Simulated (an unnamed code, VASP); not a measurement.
# Cross-check of BaS between VASP and the unnamed code

Aim: how closely do two programs agree when they are given the same cell, functional and k mesh? The cell is taken from a series of VASP runs on this material, whose earlier steps may have relaxed, scaled or displaced it; both programs get it as it stands.

Main program and level: unnamed code; plane waves, with VASP 6.6.1 beside it; zone-centre phonons at LDA.

## 1. Set-up

The structure is cubic, space group Fm-3m (No. 225). Conventional cell: a = 6.365 Å, b = 6.365 Å, c = 6.365 Å, α = 90.00°, β = 90.00°, γ = 90.00°. Ba has 6 S at 3.18 Å nearest. S has 6 Ba at 3.18 Å nearest. Farther neighbours and most contacts between anions are not listed.

Structure file:

```cif
data_structure
_symmetry_space_group_name_H-M 'Fm-3m'
_symmetry_Int_Tables_number 225
_cell_length_a 6.3652
_cell_length_b 6.3652
_cell_length_c 6.3652
_cell_angle_alpha 90.000
_cell_angle_beta 90.000
_cell_angle_gamma 90.000
_cell_volume 257.89
loop_
_atom_site_label
_atom_site_type_symbol
_atom_site_symmetry_multiplicity
_atom_site_Wyckoff_symbol
_atom_site_fract_x
_atom_site_fract_y
_atom_site_fract_z
_atom_site_occupancy
Ba1 Ba 4 a 0.00000 0.00000 0.00000 1
S1 S 4 b 0.50000 0.00000 0.00000 1
```

## 2. VASP: zone-centre phonons, LDA

Second derivatives magnify differences that forces hide, and they need a tight electronic threshold.

Lines of VASP's logs that name or quote its potential files are left out.

Contents of INCAR:

```
SYSTEM = BaS
PREC = Accurate
ENCUT = 500
EDIFF = 1E-08
NELM = 100
ISMEAR = 0
SIGMA = 0.03
LREAL = .FALSE.
ALGO = Normal
GGA = CA
NBANDS = 14
LORBIT = 11
LWAVE = .FALSE.
LCHARG = .FALSE.
KPAR = 4
IBRION = 8
LEPSILON = .TRUE.
LPEAD = .TRUE.
ISIF = 2
```

Contents of POSCAR:

```
BaS
1.0
    0.0000000000      3.1826157324      3.1826157324
    3.1826157324      0.0000000000      3.1826157324
    3.1826157324      3.1826157324      0.0000000000
Ba S
1 1
Direct
    0.0000000000      0.0000000000      0.0000000000
    0.5000000000      0.5000000000      0.5000000000
```

Contents of KPOINTS:

```
Automatic mesh
0
Gamma
12 12 12
0 0 0
```

The projector-augmented-wave data sets are Ba_sv and S (LDA family, release 64).

Launch:

```sh
> mpirun -np 4 vasp_std
```

Numbers of over 12 decimals in the logs are rounded to 6 here.

Log:

```text
[banner, memory and clock lines left out]
running    4 mpi-ranks, on    1 nodes
 distrk:  each k-point on    1 cores,    4 groups
 distr:  one band on    1 cores,    1 groups

 POSCAR found type information on POSCAR BaS
 POSCAR found :  2 types and       2 ions
 LDA part: xc-table for (Slater(with rela. corr.)+CA(PZ))
 , standard interpolation
 POSCAR, INCAR and KPOINTS ok, starting setup
 FFT: planning ... GRIDC
 FFT: planning ... GRID_SOFT
 FFT: planning ... GRID
 WAVECAR not read
 entering main loop
       N       E                     dE             d eps       ncg     rms          rms(c)
DAV:   1     0.813784711223E+02    0.81378E+02   -0.68081E+03  2016   0.969E+02
DAV:   2    -0.690892322748E+01   -0.88287E+02   -0.80683E+02  2724   0.174E+02
DAV:   3    -0.115876846754E+02   -0.46788E+01   -0.46474E+01  2794   0.424E+01
DAV:   4    -0.116899890880E+02   -0.10230E+00   -0.10228E+00  2718   0.632E+00
DAV:   5    -0.116912748790E+02   -0.12858E-02   -0.12857E-02  2884   0.605E-01    0.491E+00
DAV:   6    -0.111937564173E+02    0.49752E+00   -0.78958E-01  2364   0.520E+00    0.344E+00
DAV:   7    -0.111717919460E+02    0.21964E-01   -0.15687E-01  2650   0.216E+00    0.194E+00
DAV:   8    -0.111674839944E+02    0.43080E-02   -0.20593E-02  2262   0.855E-01    0.194E-01
DAV:   9    -0.111665116244E+02    0.97237E-03   -0.30062E-03  2514   0.332E-01    0.144E-01
DAV:  10    -0.111666810392E+02   -0.16941E-03   -0.24746E-04  2292   0.115E-01    0.286E-02
DAV:  11    -0.111666682952E+02    0.12744E-04   -0.55591E-05  2660   0.435E-02    0.159E-02
DAV:  12    -0.111666690331E+02   -0.73791E-06   -0.47737E-06  2264   0.130E-02    0.918E-03
DAV:  13    -0.111666690840E+02   -0.50969E-07   -0.43583E-07  2532   0.431E-03    0.771E-04
DAV:  14    -0.111666690675E+02    0.16569E-07   -0.57760E-08  2430   0.175E-03    0.603E-04
DAV:  15    -0.111666690678E+02   -0.36539E-09   -0.46364E-09  1416   0.463E-04
   1 F= -.11166669E+02 E0= -.11166669E+02  d E =-.418287E-26
 Linear response reoptimize wavefunctions to high precision
DAV:   1    -0.111666690679E+02   -0.74351E-10   -0.62227E-10  1720   0.156E-04
 Linear response to external field (no local field effect), progress :
  Direction:   1
       N       E                     dE             d eps       ncg     rms          rms(c)
RMM:   1    -0.105901429864E+01   -0.10590E+01   -0.47781E+00  2066   0.400E+00
RMM:   2    -0.109849158285E+01   -0.39477E-01   -0.11376E-01  2363   0.950E-01
RMM:   3    -0.110162346432E+01   -0.31319E-02   -0.68411E-03  2463   0.245E-01
RMM:   4    -0.110188845104E+01   -0.26499E-03   -0.50946E-04  2545   0.670E-02
RMM:   5    -0.110190808582E+01   -0.19635E-04   -0.47104E-05  2553   0.202E-02
RMM:   6    -0.110190991558E+01   -0.18298E-05   -0.61624E-05  2393   0.627E-03
RMM:   7    -0.110191009988E+01   -0.18430E-06   -0.18445E-04  2273   0.218E-03
RMM:   8    -0.110191012447E+01   -0.24593E-07    0.11168E-05  2363   0.744E-04
RMM:   9    -0.110191012655E+01   -0.20733E-08   -0.27766E-05  2114   0.238E-04
RMM:  10    -0.110191012498E+01    0.15652E-08    0.25061E-06  1239   0.932E-05
RMM:  11    -0.110191011749E+01    0.74877E-08   -0.35026E-06   382   0.580E-05
RMM:  12    -0.110191012310E+01   -0.56108E-08    0.18303E-08   122   0.520E-05
 change of polarisation eV/A/(eV/A) component  1 :     2.204     0.303     0.086
 dielectric tensor                  component  1 :     7.185     0.851     0.241
 Linear response to external field (no local field effect), progress :
  Direction:   2
       N       E                     dE             d eps       ncg     rms          rms(c)
RMM:   1    -0.719143745368E+00   -0.71914E+00   -0.31743E+00  2077   0.342E+00
RMM:   2    -0.746701078579E+00   -0.27557E-01   -0.65977E-02  2387   0.797E-01
RMM:   3    -0.748662740928E+00   -0.19617E-02   -0.45410E-03  2495   0.214E-01
RMM:   4    -0.748834615473E+00   -0.17187E-03   -0.31508E-04  2570   0.583E-02
RMM:   5    -0.748846886321E+00   -0.12271E-04   -0.28599E-05  2576   0.178E-02
RMM:   6    -0.748848035132E+00   -0.11488E-05   -0.35187E-05  2452   0.562E-03
RMM:   7    -0.748848164770E+00   -0.12964E-06   -0.69965E-05  2317   0.201E-03
RMM:   8    -0.748848177849E+00   -0.13080E-07   -0.94411E-06  2423   0.695E-04
RMM:   9    -0.748848180057E+00   -0.22071E-08   -0.10479E-05  2194   0.221E-04
RMM:  10    -0.748848175083E+00    0.49738E-08   -0.10318E-06  1239   0.885E-05
RMM:  11    -0.748848175316E+00   -0.23323E-09   -0.13281E-06   365   0.571E-05
RMM:  12    -0.748848177059E+00   -0.17428E-08   -0.21920E-07   104   0.529E-05
RMM:  13    -0.748848177054E+00    0.46599E-11   -0.23071E-07    71   0.527E-05
RMM:  14    -0.748848177050E+00    0.40782E-11   -0.22678E-07    67   0.526E-05
 change of polarisation eV/A/(eV/A) component  2 :     0.303     1.498    -0.085
 dielectric tensor                  component  2 :     0.851     5.203    -0.238
 Linear response to external field (no local field effect), progress :
  Direction:   3
       N       E                     dE             d eps       ncg     rms          rms(c)
RMM:   1    -0.646835069602E+00   -0.64684E+00   -0.22846E+00  2010   0.348E+00
RMM:   2    -0.657928027619E+00   -0.11093E-01   -0.77653E-02  2276   0.795E-01
RMM:   3    -0.659849197637E+00   -0.19212E-02   -0.41816E-03  2364   0.195E-01
RMM:   4    -0.660004354856E+00   -0.15516E-03   -0.31699E-04  2418   0.523E-02
[...]
RMM:  12    -0.793035437878E+00    0.20872E-06   -0.19831E-06  8087   0.105E-04    0.227E-05
RMM:  13    -0.793035415656E+00    0.22222E-07   -0.11958E-07  5629   0.596E-05    0.696E-06
 change of polarisation eV/A/(eV/A) component  1 :     1.469     0.165     0.067
 dielectric tensor                  component  1 :     5.123     0.464     0.187
 Linear response to external field, progress :
  Direction:   2
       N       E                     dE             d eps       ncg     rms          rms(c)
RMM:   1    -0.808328006661E+00   -0.80833E+00   -0.34126E+00  4610   0.363E+00
RMM:   2    -0.834226112907E+00   -0.25898E-01   -0.85401E-02  5225   0.848E-01    0.160E+00
RMM:   3    -0.762160849799E+00    0.72065E-01   -0.13039E-01  7780   0.139E+00    0.790E-01
RMM:   4    -0.773175861353E+00   -0.11015E-01   -0.54747E-02  8824   0.965E-01    0.249E-01
RMM:   5    -0.790571741454E+00   -0.17396E-01   -0.18524E-03  8074   0.250E-01    0.561E-02
RMM:   6    -0.792086320108E+00   -0.15146E-02   -0.21800E-04  9023   0.654E-02    0.142E-02
RMM:   7    -0.792673142249E+00   -0.58682E-03   -0.88095E-05 10198   0.186E-02    0.593E-03
RMM:   8    -0.792819347172E+00   -0.14620E-03   -0.10327E-04  9643   0.630E-03    0.203E-03
RMM:   9    -0.792814397039E+00    0.49501E-05    0.59650E-06 10412   0.202E-03    0.499E-04
RMM:  10    -0.792819925552E+00   -0.55285E-05   -0.17042E-05  9834   0.849E-04    0.548E-05
RMM:  11    -0.792820544825E+00   -0.61927E-06    0.42949E-07 10607   0.297E-04    0.501E-05
RMM:  12    -0.792820054246E+00    0.49058E-06   -0.24289E-06  8186   0.105E-04    0.240E-05
RMM:  13    -0.792820189499E+00   -0.13525E-06   -0.10989E-07  5640   0.590E-05    0.789E-06
 change of polarisation eV/A/(eV/A) component  2 :     0.140     1.468     0.025
 dielectric tensor                  component  2 :     0.394     5.121     0.071
 Linear response to external field, progress :
  Direction:   3
       N       E                     dE             d eps       ncg     rms          rms(c)
RMM:   1    -0.808327001064E+00   -0.80833E+00   -0.34126E+00  4610   0.363E+00
RMM:   2    -0.834232911415E+00   -0.25906E-01   -0.85475E-02  5226   0.848E-01    0.160E+00
RMM:   3    -0.762172842464E+00    0.72060E-01   -0.13053E-01  7788   0.139E+00    0.790E-01
RMM:   4    -0.773173803729E+00   -0.11001E-01   -0.54726E-02  8823   0.965E-01    0.249E-01
RMM:   5    -0.790573038481E+00   -0.17399E-01   -0.18498E-03  8070   0.250E-01    0.561E-02
RMM:   6    -0.792082458760E+00   -0.15094E-02   -0.22353E-04  9023   0.655E-02    0.143E-02
RMM:   7    -0.792673364823E+00   -0.59091E-03   -0.33814E-05 10212   0.185E-02    0.587E-03
RMM:   8    -0.792818035648E+00   -0.14467E-03   -0.95748E-05  9641   0.620E-03    0.201E-03
RMM:   9    -0.792813210175E+00    0.48255E-05    0.20671E-06 10435   0.198E-03    0.487E-04
RMM:  10    -0.792818995495E+00   -0.57853E-05   -0.14154E-05  9809   0.835E-04    0.582E-05
RMM:  11    -0.792819487122E+00   -0.49163E-06    0.55229E-08 10618   0.295E-04    0.536E-05
RMM:  12    -0.792819228796E+00    0.25833E-06   -0.20832E-06  8200   0.104E-04    0.231E-05
RMM:  13    -0.792819307681E+00   -0.78885E-07   -0.71307E-08  5649   0.583E-05    0.821E-06
 change of polarisation eV/A/(eV/A) component  3 :     0.037     0.123     1.468
 dielectric tensor                  component  3 :     0.103     0.346     5.121
 Linear response DOF=           2
 Linear response progress:
  Degree of freedom:   1/  2
       N       E                     dE             d eps       ncg     rms          rms(c)
RMM:   1    -0.190313506108E+00   -0.19031E+00    0.19884E-01  8137   0.267E+00
RMM:   2    -0.197106070510E+00   -0.67926E-02   -0.23929E-02  8359   0.638E-01    0.862E-02
RMM:   3    -0.198002120048E+00   -0.89605E-03   -0.18124E-03  9810   0.185E-01    0.618E-02
RMM:   4    -0.198306155250E+00   -0.30404E-03   -0.16071E-04  8815   0.743E-02    0.148E-02
RMM:   5    -0.198418471534E+00   -0.11232E-03   -0.12644E-05  9746   0.192E-02    0.696E-03
RMM:   6    -0.198505337375E+00   -0.86866E-04   -0.17895E-06  9139   0.824E-03    0.111E-03
RMM:   7    -0.198500188239E+00    0.51491E-05   -0.22871E-07 10109   0.205E-03    0.537E-04
RMM:   8    -0.198505794497E+00   -0.56063E-05   -0.40300E-08 10090   0.703E-04    0.112E-04
RMM:   9    -0.198505566723E+00    0.22777E-06    0.35038E-08 10254   0.260E-04    0.685E-05
RMM:  10    -0.198505805558E+00   -0.23884E-06    0.53576E-08 10126   0.101E-04    0.203E-05
RMM:  11    -0.198505832155E+00   -0.26597E-07    0.13949E-08 10584   0.399E-05    0.679E-06
RMM:  12    -0.198505839956E+00   -0.78011E-08    0.17361E-08 10731   0.181E-05    0.155E-06
 first order change of Fermi-energy  -0.39003E-04
 force on displaced ion       1 direction 1 :  -1.972   0.000   0.000
 Born effective charge ion    1 direction 1 :   2.623   0.000   0.000
 Linear response progress:
  Degree of freedom:   2/  2
       N       E                     dE             d eps       ncg     rms          rms(c)
RMM:   1    -0.111558759108E+00   -0.11156E+00   -0.10648E-03 10318   0.168E+00
RMM:   2    -0.109578295688E+00    0.19805E-02   -0.30966E-03  7619   0.283E-01    0.833E-02
RMM:   3    -0.110063966855E+00   -0.48567E-03   -0.38599E-04  7514   0.802E-02    0.384E-02
RMM:   4    -0.110576884197E+00   -0.51292E-03   -0.19153E-04  7771   0.509E-02    0.161E-02
RMM:   5    -0.110571841063E+00    0.50431E-05   -0.21009E-05  8676   0.199E-02    0.768E-03
RMM:   6    -0.110576223646E+00   -0.43826E-05   -0.18332E-06  9784   0.432E-03    0.611E-03
RMM:   7    -0.110585925889E+00   -0.97022E-05    0.88762E-06  9039   0.236E-03    0.298E-03
RMM:   8    -0.110586702449E+00   -0.77656E-06    0.16712E-05  9596   0.822E-04    0.125E-03
RMM:   9    -0.110588069113E+00   -0.13667E-05    0.47775E-06  9687   0.286E-04    0.484E-04
RMM:  10    -0.110588199025E+00   -0.12991E-06    0.51940E-06 10228   0.116E-04    0.255E-04
RMM:  11    -0.110588206410E+00   -0.73855E-08    0.10188E-06 10340   0.442E-05    0.911E-05
RMM:  12    -0.110588282548E+00   -0.76138E-07    0.44802E-07  9921   0.226E-05    0.300E-05
RMM:  13    -0.110588299828E+00   -0.17281E-07    0.24258E-07 10183   0.110E-05    0.937E-06
RMM:  14    -0.110588294146E+00    0.56824E-08    0.53588E-08  8551   0.716E-06    0.156E-06
 first order change of Fermi-energy   0.58867E-04
 force on displaced ion       2 direction 1 :  -1.966   0.000   0.000
 Born effective charge ion    2 direction 1 :  -2.623   0.000   0.000
 Born effective charges drift removed
 Linear response finished
```

Hardware: 4 MPI ranks of AMD EPYC 7R43 (Zen 3), shared host.

OUTCAR, selected parts (step 2):

```text
ion  position               nearest neighbor table
   1  0.000  0.000  0.000-   2 3.18   2 3.18   2 3.18   2 3.18   2 3.18   2 3.18
   2  0.500  0.500  0.500-   1 3.18   1 3.18   1 3.18   1 3.18   1 3.18   1 3.18

  LATTYP: Found a face centered cubic cell.
 ALAT       =     6.3652314648

 Subroutine GETGRP returns: Found 48 space group operations
 (whereof 48 operations were pure point group operations)

The static configuration has the point symmetry O_h .

 Found     72 irreducible k-points:

   k-points           NKPTS =     72   k-points in BZ     NKDIM =     72   number of bands    NBANDS=     14

   dimension x,y,z NGX =    36 NGY =   36 NGZ =   36
   dimension x,y,z NGXF=    72 NGYF=   72 NGZF=   72

   ENCUT  =  500.0 eV  36.75 Ry    6.06 a.u.   8.21  8.21  8.21*2*pi/ulx,y,z

   NELECT =      16.0000    total number of electrons

 k-points in reciprocal lattice and weights: Automatic mesh
   0.00000000  0.00000000  0.00000000       0.001
   0.08333333  0.00000000  0.00000000       0.005
   0.16666667  0.00000000  0.00000000       0.005
   0.25000000  0.00000000  0.00000000       0.005
   0.33333333  0.00000000  0.00000000       0.005
   0.41666667  0.00000000  0.00000000       0.005
   0.50000000  0.00000000  0.00000000       0.002
   0.08333333  0.08333333  0.00000000       0.003
   0.16666667  0.08333333  0.00000000       0.014
[...]
-0.33333333  0.50000000  0.16666667       0.007
  -0.25000000  0.50000000  0.25000000       0.003

 average (electrostatic) potential at core
       1 -35.9867       2 -88.3233

  Total       -0.5611132     -0.5611132     -0.5611132      0.0000000     -0.0000000      0.0000000
  in kB      -13.9437131    -13.9437131    -13.9437131      0.0000000     -0.0000000      0.0000000
  external PRESSURE =     -13.9437131 kB  Pullay stress =       0.0000000 kB

  energy-cutoff  :      500.00
  volume of cell :       64.47
      direct lattice vectors                 reciprocal lattice vectors
     0.000000000  3.182615732  3.182615732    -0.157103478  0.157103478  0.157103478
     3.182615732  0.000000000  3.182615732     0.157103478 -0.157103478  0.157103478
     3.182615732  3.182615732  0.000000000     0.157103478  0.157103478 -0.157103478

 POSITION                                       TOTAL-FORCE (eV/Angst)
 -----------------------------------------------------------------------------------
      0.00000      0.00000      0.00000        -0.000000     -0.000000      0.000000
      3.18262      3.18262      3.18262         0.000000      0.000000     -0.000000
 -----------------------------------------------------------------------------------
    total drift:                                0.000000      0.000000      0.000000

 MACROSCOPIC STATIC DIELECTRIC TENSOR (including local field effects in DFT)
 ------------------------------------------------------
           5.121829     0.000000     0.000000
           0.000000     5.121829     0.000000
          -0.000000    -0.000000     5.121829
 ------------------------------------------------------

 PIEZOELECTRIC TENSOR (including local field effects)  for field in x, y, z        (C/m^2)
          XX          YY          ZZ          XY          YZ          ZX
  --------------------------------------------------------------------------------
  x     0.00000     0.00000     0.00000     0.00000     0.00000     0.00000
  y     0.00000     0.00000     0.00000     0.00000     0.00000     0.00000
  z     0.00000     0.00000     0.00000     0.00000     0.00000     0.00000

 BORN EFFECTIVE CHARGES (including local field effects) (in |e|, cummulative output)
 ---------------------------------------------------------------------------------
 ion    1
    1     2.62299     0.00000     0.00000
    2     0.00000     2.62299     0.00000
    3     0.00000     0.00000     2.62299
 ion    2
    1    -2.62299     0.00000     0.00000
    2     0.00000    -2.62299     0.00000
    3     0.00000     0.00000    -2.62299

 Eigenvectors and eigenvalues of the dynamical matrix
 ----------------------------------------------------

   1 f  =    4.300946 THz    27.023642 2PiTHz  143.464122 cm-1    17.787276 meV
             X         Y         Z           dx          dy          dz
      0.000000  0.000000  0.000000     0.000000    0.435614    0.000000
      3.182616  3.182616  3.182616     0.000000   -0.900134    0.000000

   2 f  =    4.300946 THz    27.023642 2PiTHz  143.464122 cm-1    17.787276 meV
             X         Y         Z           dx          dy          dz
      0.000000  0.000000  0.000000    -0.435614    0.000000    0.000000
      3.182616  3.182616  3.182616     0.900134    0.000000    0.000000

   3 f  =    4.300946 THz    27.023642 2PiTHz  143.464122 cm-1    17.787276 meV
             X         Y         Z           dx          dy          dz
      0.000000  0.000000  0.000000     0.000000    0.000000   -0.435614
      3.182616  3.182616  3.182616     0.000000    0.000000    0.900134

   4 f/i=    0.002523 THz     0.015850 2PiTHz    0.084143 cm-1     0.010432 meV
             X         Y         Z           dx          dy          dz
      0.000000  0.000000  0.000000     0.000000   -0.900134    0.000000
      3.182616  3.182616  3.182616     0.000000   -0.435614    0.000000

   5 f/i=    0.002523 THz     0.015850 2PiTHz    0.084143 cm-1     0.010432 meV
             X         Y         Z           dx          dy          dz
      0.000000  0.000000  0.000000     0.900134    0.000000    0.000000
      3.182616  3.182616  3.182616     0.435614    0.000000    0.000000

   6 f/i=    0.002523 THz     0.015850 2PiTHz    0.084143 cm-1     0.010432 meV
             X         Y         Z           dx          dy          dz
      0.000000  0.000000  0.000000     0.000000    0.000000    0.900134
      3.182616  3.182616  3.182616     0.000000    0.000000    0.435614

 MACROSCOPIC STATIC DIELECTRIC TENSOR IONIC CONTRIBUTION
 ------------------------------------------------------
           9.804842    -0.000000     0.000000
          -0.000000     9.804842    -0.000000
           0.000000    -0.000000     9.804842
 ------------------------------------------------------

 ELASTIC MODULI CONTR FROM IONIC RELAXATION (kBar)
 Direction    XX          YY          ZZ          XY          YZ          ZX
 --------------------------------------------------------------------------------
 XX           0.0000      0.0000      0.0000      0.0000      0.0000      0.0000
 YY           0.0000      0.0000      0.0000      0.0000      0.0000      0.0000
 ZZ           0.0000      0.0000      0.0000      0.0000      0.0000      0.0000
 XY           0.0000      0.0000      0.0000      0.0000      0.0000      0.0000
 YZ           0.0000      0.0000      0.0000      0.0000      0.0000      0.0000
 ZX           0.0000      0.0000      0.0000      0.0000      0.0000      0.0000
 --------------------------------------------------------------------------------

 PIEZOELECTRIC TENSOR IONIC CONTR  for field in x, y, z        (C/m^2)
          XX          YY          ZZ          XY          YZ          ZX
  --------------------------------------------------------------------------------
  x     0.00000     0.00000     0.00000     0.00000     0.00000     0.00000
  y     0.00000     0.00000     0.00000     0.00000     0.00000     0.00000
  z     0.00000     0.00000     0.00000     0.00000     0.00000     0.00000
```

Harder data sets than Ba_sv exist (the GW ones), and pressures, volumes and forces can shift noticeably with them.

(Continued in part 2 of 2.)

[Lines on the potential files, build, host, timing and source positions are cut from VASP's logs without a mark.]

[Logs are printed without paths, hosts, clocks, repeated set-up lines and the standing remarks that a program may print on its own settings, such as how far it seeks lower states.]

[Hosts, paths, dates, database ids (printed as entryN), source tags and the programs' standing remarks are cut or masked in the printed files.]
